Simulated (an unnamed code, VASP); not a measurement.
# GePt: VASP beside the unnamed code

Aim: how closely do two programs agree when they are given the same cell, functional and k mesh? The structure shown comes from an earlier run, which isn't shown and may have moved the atoms alone.

Main program and level: unnamed code; plane waves, with VASP 6.6.1 beside it; PBEsol.

## Step 1: Starting point

The structure is orthorhombic, space group Pnma (No. 62). The conventional cell has a = 5.751 Å, b = 3.699 Å, c = 6.091 Å, α = 90.00°, β = 90.00°, γ = 90.00°. Nearest to Ge lie 6 Pt at 2.49 to 2.65 Å. Pt has 6 Ge at 2.49 to 2.65 Å nearest. Farther neighbours are not listed.

## Step 2: unnamed code: elastic constants, PBEsol

The unnamed code runs on its default PAW (the set named soft_2) files.

Elastic constants are differences of stresses under small strains, so they test the stress and the mesh.

File input.yaml:

```yaml
crystal:
  lattice:
    - [5.7506844054, 0.0, 0.0]
    - [0.0, 3.6987047085, 0.0]
    - [0.0, 0.0, 6.0912268541]
  atoms:
    - { symbol: Ge, position: [0.1861222812, 0.25, 0.5874367073] }
    - { symbol: Ge, position: [0.3138777188, 0.75, 0.0874367073] }
    - { symbol: Ge, position: [0.6861222812, 0.25, 0.9125632927] }
    - { symbol: Ge, position: [0.8138777188, 0.75, 0.4125632927] }
    - { symbol: Pt, position: [1.0016588537, 0.25, 0.1918443369] }
    - { symbol: Pt, position: [0.4983411463, 0.75, 0.6918443369] }
    - { symbol: Pt, position: [0.5016588537, 0.25, 0.3081556631] }
    - { symbol: Pt, position: [-0.0016588537, 0.75, 0.8081556631] }
kpoints:
  mp_grid: { grid: [2, 4, 2] }
hamiltonian:
  xc: pbesol
scf:
  occupations: { method: methfessel_paxton, width: 0.25 }
output:
  forces: true
  stress: true
  eigenvalues: true
elastic:
  mode: relaxed_ion
  stencil: two_point
  amplitude: 0.01
```

Launch:

```
> dft run input.yaml --threads 4 --pin off --max-ram 16384MiB --backend cpu --events-out ev --progress --plain --runs-dir out
```

Numbers of over 12 decimals in the logs are rounded to 6 here.

Log:

```text
Engine: dft, x86_64-unknown-linux-gnu
Pseudopotentials: kind: paw
Pseudopotential: Ge, paw, valence charge 14, recommended cutoff 420 eV (normal), Ge.paw
Pseudopotential: Pt, paw, valence charge 18, recommended cutoff 420 eV (normal), Pt.paw
Functional definition: PBEsol
  exchange = pbesol_x
  correlation = pbesol_c
Crystal: 8 atoms, lattice volume = 129.561 Å³
Basis set: ecut = 420 eV, 2543 PW (Γ), exchange–correlation on 80×50×90 points (8 copies of the dense FFT grid, shifted against one another)
Bands: 77, of which v1, the nominal top of the filled ones, is band 64 counted from 1 (63 counted from 0)
Symmetry: 8 space group operations
Space group: Pnma (ITA 62), of the structure as read, at distance tolerance 5.1e-5 Å
k-points: 12 of 16
Non-local potential: Ge, projectors of the file, l = 0: 2, l = 1: 2, l = 2: 3, l = 3: 1
Non-local potential: Pt, projectors of the file, l = 0: 3, l = 1: 2, l = 2: 2, l = 3: 1
PAW form: soft (Blöchl's): semilocal exchange-correlation on the pseudo side does not see the compensation charge
PAW frozen core: Ge, regenerated for the run's functional, and the local potential with it (the file was generated under x = pbe(κ = 0.804, μ = 0.219515), c = pbe(β = 0.066725))
PAW frozen core: Pt, regenerated for the run's functional, and the local potential with it (the file was generated under x = pbe(κ = 0.804, μ = 0.219515), c = pbe(β = 0.066725))
PAW one-centre angular grid: Ge, 590 points (default); XC on 64 Gauss nodes
PAW one-centre angular grid: Pt, 590 points (default); XC on 64 Gauss nodes
Initial density: superposition of atomic densities (neutral atoms: chi_scale 0, normalization atom), corrected by the library's trained network
Initial wavefunctions: pseudopotential atomic-orbital guess
Functional: x = pbesol(κ = 0.804, μ = 0.123457), c = pbesol(β = 0.046)
SCF iter   1: F=—  HF=-66553.213469 eV  |F-HF|=—  |Δ(HF+E_count)|=         —  Δρ=5.30e-3  dr2=2.52e-2  ethr=1.77e-3  ⟨swp⟩=5.0  Hψ=2963  notcnv=0
preconditioner: auto → Resta (q_TF=auto, 2.723 Å⁻¹)  ε∞=4.4  [insulator: Δε(μ)=0.478 eV  Ē_g=17.345 eV  σ=0.250 eV  W_gap=0.98  n_scr=42 (ndim 8)  ℏωp=32.0 eV  f_vac=0.001  D(μ)=1.36/eV (n_scr^D=4)  ε∞_Penn≈4.4]
SCF iter   2: F=—  HF=-66553.209128 eV  |F-HF|=—  |Δ(HF+E_count)|=   4.34e-3  S|Δr|=    0.00e0  Δρ=2.41e-3  dr2=4.85e-3  ethr=1.97e-5  ⟨swp⟩=2.1  Hψ=1561  notcnv=0
SCF iter   3: F=—  HF=-66553.208369 eV  |F-HF|=—  |Δ(HF+E_count)|=   7.59e-4  S|Δr|=    0.00e0  Δρ=6.69e-4  dr2=3.07e-4  ethr=3.79e-6  ⟨swp⟩=2.0  Hψ=1122  notcnv=0
SCF iter   4: F=—  HF=-66553.208328 eV  |F-HF|=—  |Δ(HF+E_count)|=   4.08e-5  S|Δr|=    0.00e0  Δρ=2.20e-4  dr2=3.99e-5  ethr=2.40e-7  ⟨swp⟩=2.3  Hψ=1411  notcnv=0
SCF iter   5: F=—  HF=-66553.208282 eV  |F-HF|=—  |Δ(HF+E_count)|=   4.63e-5  S|Δr|=    0.00e0  Δρ=3.46e-5  dr2=1.57e-6  ethr=3.12e-8  ⟨swp⟩=2.4  Hψ=1444  notcnv=0
SCF iter   6: F=—  HF=-66553.208288 eV  |F-HF|=—  |Δ(HF+E_count)|=   6.08e-6  S|Δr|=    0.00e0  Δρ=8.33e-6  dr2=8.78e-8  ethr=1.23e-9  ⟨swp⟩=2.6  Hψ=1210  notcnv=0
SCF iter   7: F=—  HF=-66553.208288 eV  |F-HF|=—  |Δ(HF+E_count)|=   1.82e-8  S|Δr|=    0.00e0  Δρ=1.54e-6  dr2=2.91e-9  ethr=6.86e-11  ⟨swp⟩=2.0  Hψ=1137  notcnv=0
SCF iter   8: F=—  HF=-66553.208288 eV  |F-HF|=—  |Δ(HF+E_count)|=  9.31e-10  S|Δr|=    0.00e0  Δρ=2.58e-7  dr2=6.78e-11  ethr=2.27e-12  ⟨swp⟩=2.0  Hψ=1189  notcnv=0
SCF iter   9: F=—  HF=-66553.208288 eV  |F-HF|=—  |Δ(HF+E_count)|=  2.91e-11  S|Δr|=    0.00e0  Δρ=5.15e-8  dr2=2.77e-12  ethr=5.30e-14 (applied; sched 1.00e-12)  ⟨swp⟩=2.9  Hψ=1770  notcnv=0  defer=11
SCF iter  10: F=-66553.208288 eV  HF=-66553.208288 eV  |F-HF|=2.91e-11  |Δ(HF+E_count)|=  2.91e-11  S|Δr|=    0.00e0  Δρ=9.33e-9  dr2=7.39e-14  ethr=1.00e-12  ⟨swp⟩=7.1  Hψ=3920  notcnv=0
SCF 1 converged in 10 iterations: F = -66553.208288 eV  dr2 = 7.39e-14
  greatest PAW one-centre occupation: 1.000 electrons in one spin orbital (limit 2), on the Pt atom at site 7 (counted from 0), in its partial waves of l = 0
relax step   1: F+E_penalty+E_count = -66553.20828770 eV  Δ(F+E_penalty+E_count) = +0.000e0 eV  max|allowed force component| = 2.037e-3 eV/Å  Δτ_max = 0.0000 Å  (10 SCF iters, accepted)
Initial density: handed on by an earlier stage of this run
Initial wavefunctions: pseudopotential atomic-orbital guess (no wavefunctions were taken with the density)
iter 1 solved again at ethr=1.81e-6 eV; its pass at ethr=3.10e-3 eV (dr2=2.32e-3 eV) is discarded
SCF iter   1: F=—  HF=-66553.209213 eV  |F-HF|=—  |Δ(HF+E_count)|=         —  Δρ=1.77e-3  dr2=2.31e-3  ethr=1.81e-6  ⟨swp⟩=3.8  Hψ=5130  notcnv=0
preconditioner: auto → Resta (q_TF=auto, 2.723 Å⁻¹)  ε∞=4.4  [insulator: Δε(μ)=0.483 eV  Ē_g=17.382 eV  σ=0.250 eV  W_gap=0.99  n_scr=42 (ndim 8)  ℏωp=32.0 eV  f_vac=0.001  D(μ)=1.38/eV (n_scr^D=4)  ε∞_Penn≈4.4]
[...]
E_kinetic    = 3007.153362
  E_local      = -15053.614578  (includes V_loc(G=0)·N_el)
  E_nonlocal   = 2492.619031
  E_hartree    = 6181.194260
  E_xc         = -1346.150446
  E_vxc        = -1475.257238  (∫ρ·V_xc dr)
  E_paw        = -45184.897738  (= ΣΔE_a)
  E_vpaw       = -2421.850470  (= ΣTr[D̂ρ^β])
  E_aug_tail   = 0.002001  (compensation charges beyond the density's cutoff)
  E_ewald      = -16654.371112
  E_core_change = 4.819670  (= ΣΔE_core)
  E_smearing   = 0.037263  (= −TS)
  E_closure    = 0.000000  (closes the sum)
  Σ components = -66553.208289   (vs F -66553.208289, Δ=0.00e0)
--- Forces (eV/Å), atoms counted from 1 ---
  atom   1  Ge     0.00000610     0.00000000    -0.00000355
  atom   2  Ge    -0.00000610     0.00000000    -0.00000355
  atom   3  Ge     0.00000610    -0.00000000     0.00000355
  atom   4  Ge    -0.00000610    -0.00000000     0.00000355
  atom   5  Pt    -0.00000993     0.00000000     0.00000361
  atom   6  Pt     0.00000993     0.00000000     0.00000361
  atom   7  Pt    -0.00000993     0.00000000    -0.00000361
  atom   8  Pt     0.00000993     0.00000000    -0.00000361
  max |Σ_I F_I| component: 1.69e-21 eV/Å
--- Stress (GPa, compression-positive) ---
       -0.001714       0.000000       0.000000
        0.000000       0.003484       0.000000
        0.000000       0.000000      -0.002384
  P = ⅓ Tr σ = -0.0002 GPa (-0.002 kbar)
--- Band table (eV; the first three rows and the last of 12) ---
  k-point 0: bands = [... 60 lower, 15.2427, 16.2399, 16.2916, 16.7342, 18.3723, 18.6483, 20.7122, 20.9632, ... 9 higher]
  k-point 1: bands = [... 60 lower, 15.8371, 15.8371, 17.7252, 17.7252, 18.7878, 18.7878, 19.6432, 19.6432, ... 9 higher]
  k-point 2: bands = [... 60 lower, 15.3431, 16.6112, 16.6802, 17.0975, 18.2229, 18.5173, 18.8107, 19.7631, ... 9 higher]
  k-point 11: bands = [... 60 lower, 15.2626, 15.2626, 15.2626, 15.2626, 20.2000, 20.2000, 20.2000, 20.2000, ... 9 higher]
--- Elastic constants: 6 strain directions × 2 members + reference (group order 8) ---
  dense FFT box of the reference and of every strained cell: 40×25×45
  strains applied: 11, 22, 33, 23, 13, 12; error gains: componentwise 1.00 (the most a stress slope's error grows in a printed constant), spectral 1.00 (1 for all six strains in a standard setting)
  reference relaxed by the batch: 4 steps; max|allowed force component| 2.04e-3 eV/Å at the deck's positions, 9.93e-6 at the last accepted step, 9.93e-6 by the solve of record
  largest displacement 2.0e-4 Å; the constants are those of the deck's cell at these positions:
  atoms:
    - { symbol: Ge, position: [0.186088, 0.25, 0.587438] }
    - { symbol: Ge, position: [0.313912, 0.75, 0.087438] }
    - { symbol: Ge, position: [0.686088, 0.25, 0.912562] }
    - { symbol: Ge, position: [0.813912, 0.75, 0.412562] }
    - { symbol: Pt, position: [1.001668, 0.25, 0.191851] }
    - { symbol: Pt, position: [0.498332, 0.75, 0.691851] }
    - { symbol: Pt, position: [0.501668, 0.25, 0.308149] }
    - { symbol: Pt, position: [-0.00166845, 0.75, 0.808149] }
  C = ∂σ_k/∂η_j (tension-positive GPa; Voigt order 11 22 33 23 13 12):
       250.315    135.034    126.004      0.000      0.000      0.000
       134.223    223.726    125.565      0.000      0.000      0.000
       125.955    125.463    233.637      0.000      0.000      0.000
         0.000      0.000      0.000     81.502      0.000      0.000
         0.000      0.000      0.000      0.000     87.932      0.000
         0.000      0.000      0.000      0.000      0.000     68.686
  reference stress σ⁰ (GPa):      0.002     -0.003      0.002     -0.000     -0.000     -0.000
  C* (energy form; C + prestress term) asymmetry max|C*_kj − C*_jk| = 8.164e-1 GPa — a small one proves nothing (zero by symmetry where the batch's group is 432, −43m or m−3m); a large one is finite-difference/SCF noise where every solve meets its electron count
  moduli (Voigt/Reuss/Hill, GPa): K = 164.44/163.96/164.20   G = 69.06/65.94/67.50   E = 178.10   ν = 0.319
  mechanically stable: yes (min eigenvalue of sym C = 68.69 GPa)
  strain η (Voigt 11):  stress-route row diagonal C_11 = 250.32 GPa, energy-path curvature d²(F+E_count+ΔE)/dδ²/Ω₀ = 249.58 GPa
         δ    σ_11 (GPa)             F (eV)   n_scf  n_hpsi   n_pw
    -1.000e-2      -2.6405      -66553.1978502       8   12799   2527   relax 6 steps, max|allowed force component| 1.28e-6 eV/Å
     1.000e-2       2.3658      -66553.1986376       8   13769   2588   relax 5 steps, max|allowed force component| 2.27e-6 eV/Å
  strain η (Voigt 22):  stress-route row diagonal C_22 = 223.73 GPa, energy-path curvature d²(F+E_count+ΔE)/dδ²/Ω₀ = 223.53 GPa
         δ    σ_22 (GPa)             F (eV)   n_scf  n_hpsi   n_pw
    -1.000e-2      -2.2982      -66553.1990910       8   13076   2532   relax 6 steps, max|allowed force component| 3.93e-6 eV/Å
     1.000e-2       2.1763      -66553.1994613       8   13187   2592   relax 5 steps, max|allowed force component| 1.18e-5 eV/Å
  strain η (Voigt 33):  stress-route row diagonal C_33 = 233.64 GPa, energy-path curvature d²(F+E_count+ΔE)/dδ²/Ω₀ = 233.09 GPa
         δ    σ_33 (GPa)             F (eV)   n_scf  n_hpsi   n_pw
    -1.000e-2      -2.4523      -66553.1985825       8   13090   2531   relax 6 steps, max|allowed force component| 4.97e-6 eV/Å
     1.000e-2       2.2204      -66553.1991395       7   12150   2580   relax 5 steps, max|allowed force component| 1.34e-5 eV/Å
  strain η (Voigt 23):  stress-route row diagonal C_44 = 81.50 GPa, energy-path curvature d²(F+E_count+ΔE)/dδ²/Ω₀ = 81.57 GPa
         δ    σ_23 (GPa)             F (eV)   n_scf  n_hpsi   n_pw
    -1.000e-2      -0.8150      -66553.2049882       7   12174   2562   relax 6 steps, max|allowed force component| 3.57e-5 eV/Å
     1.000e-2       0.8150      -66553.2049882       7   12562   2562   relax 5 steps, max|allowed force component| 3.07e-6 eV/Å
  strain η (Voigt 13):  stress-route row diagonal C_55 = 87.93 GPa, energy-path curvature d²(F+E_count+ΔE)/dδ²/Ω₀ = 87.79 GPa
         δ    σ_13 (GPa)             F (eV)   n_scf  n_hpsi   n_pw
    -1.000e-2      -0.8793      -66553.2047098       8   13442   2548   relax 6 steps, max|allowed force component| 5.00e-6 eV/Å
     1.000e-2       0.8793      -66553.2047098       8   13285   2548   relax 5 steps, max|allowed force component| 2.78e-5 eV/Å
  strain η (Voigt 12):  stress-route row diagonal C_66 = 68.69 GPa, energy-path curvature d²(F+E_count+ΔE)/dδ²/Ω₀ = 68.78 GPa
         δ    σ_12 (GPa)             F (eV)   n_scf  n_hpsi   n_pw
    -1.000e-2      -0.6869      -66553.2055212       9   14208   2560   relax 5 steps, max|allowed force component| 2.17e-5 eV/Å
     1.000e-2       0.6869      -66553.2055212       8   13585   2560   relax 5 steps, max|allowed force component| 4.35e-5 eV/Å
```

The job ended after 2.4 min (4 threads of Intel Xeon Platinum 8488C (Sapphire Rapids), shared host; peak memory 0.69 GiB).

Reading the cycles: dr2 is the Hartree energy of the density residual (eV), the measure of convergence; HF is the Harris–Foulkes estimate of the energy, which meets the free energy F at convergence.

[end of part 1 of 2]

[Lines on the potential files, build, host, timing and source positions are cut from VASP's logs without a mark.]

[Logs are printed without paths, hosts, clocks, repeated set-up lines and the standing remarks that a program may print on its own settings, such as how far it seeks lower states.]

[Hosts, paths, dates, database ids (printed as entryN), source tags and the programs' standing remarks are cut or masked in the printed files.]

[VASP runs that did not converge can be left out without a line of their own.]
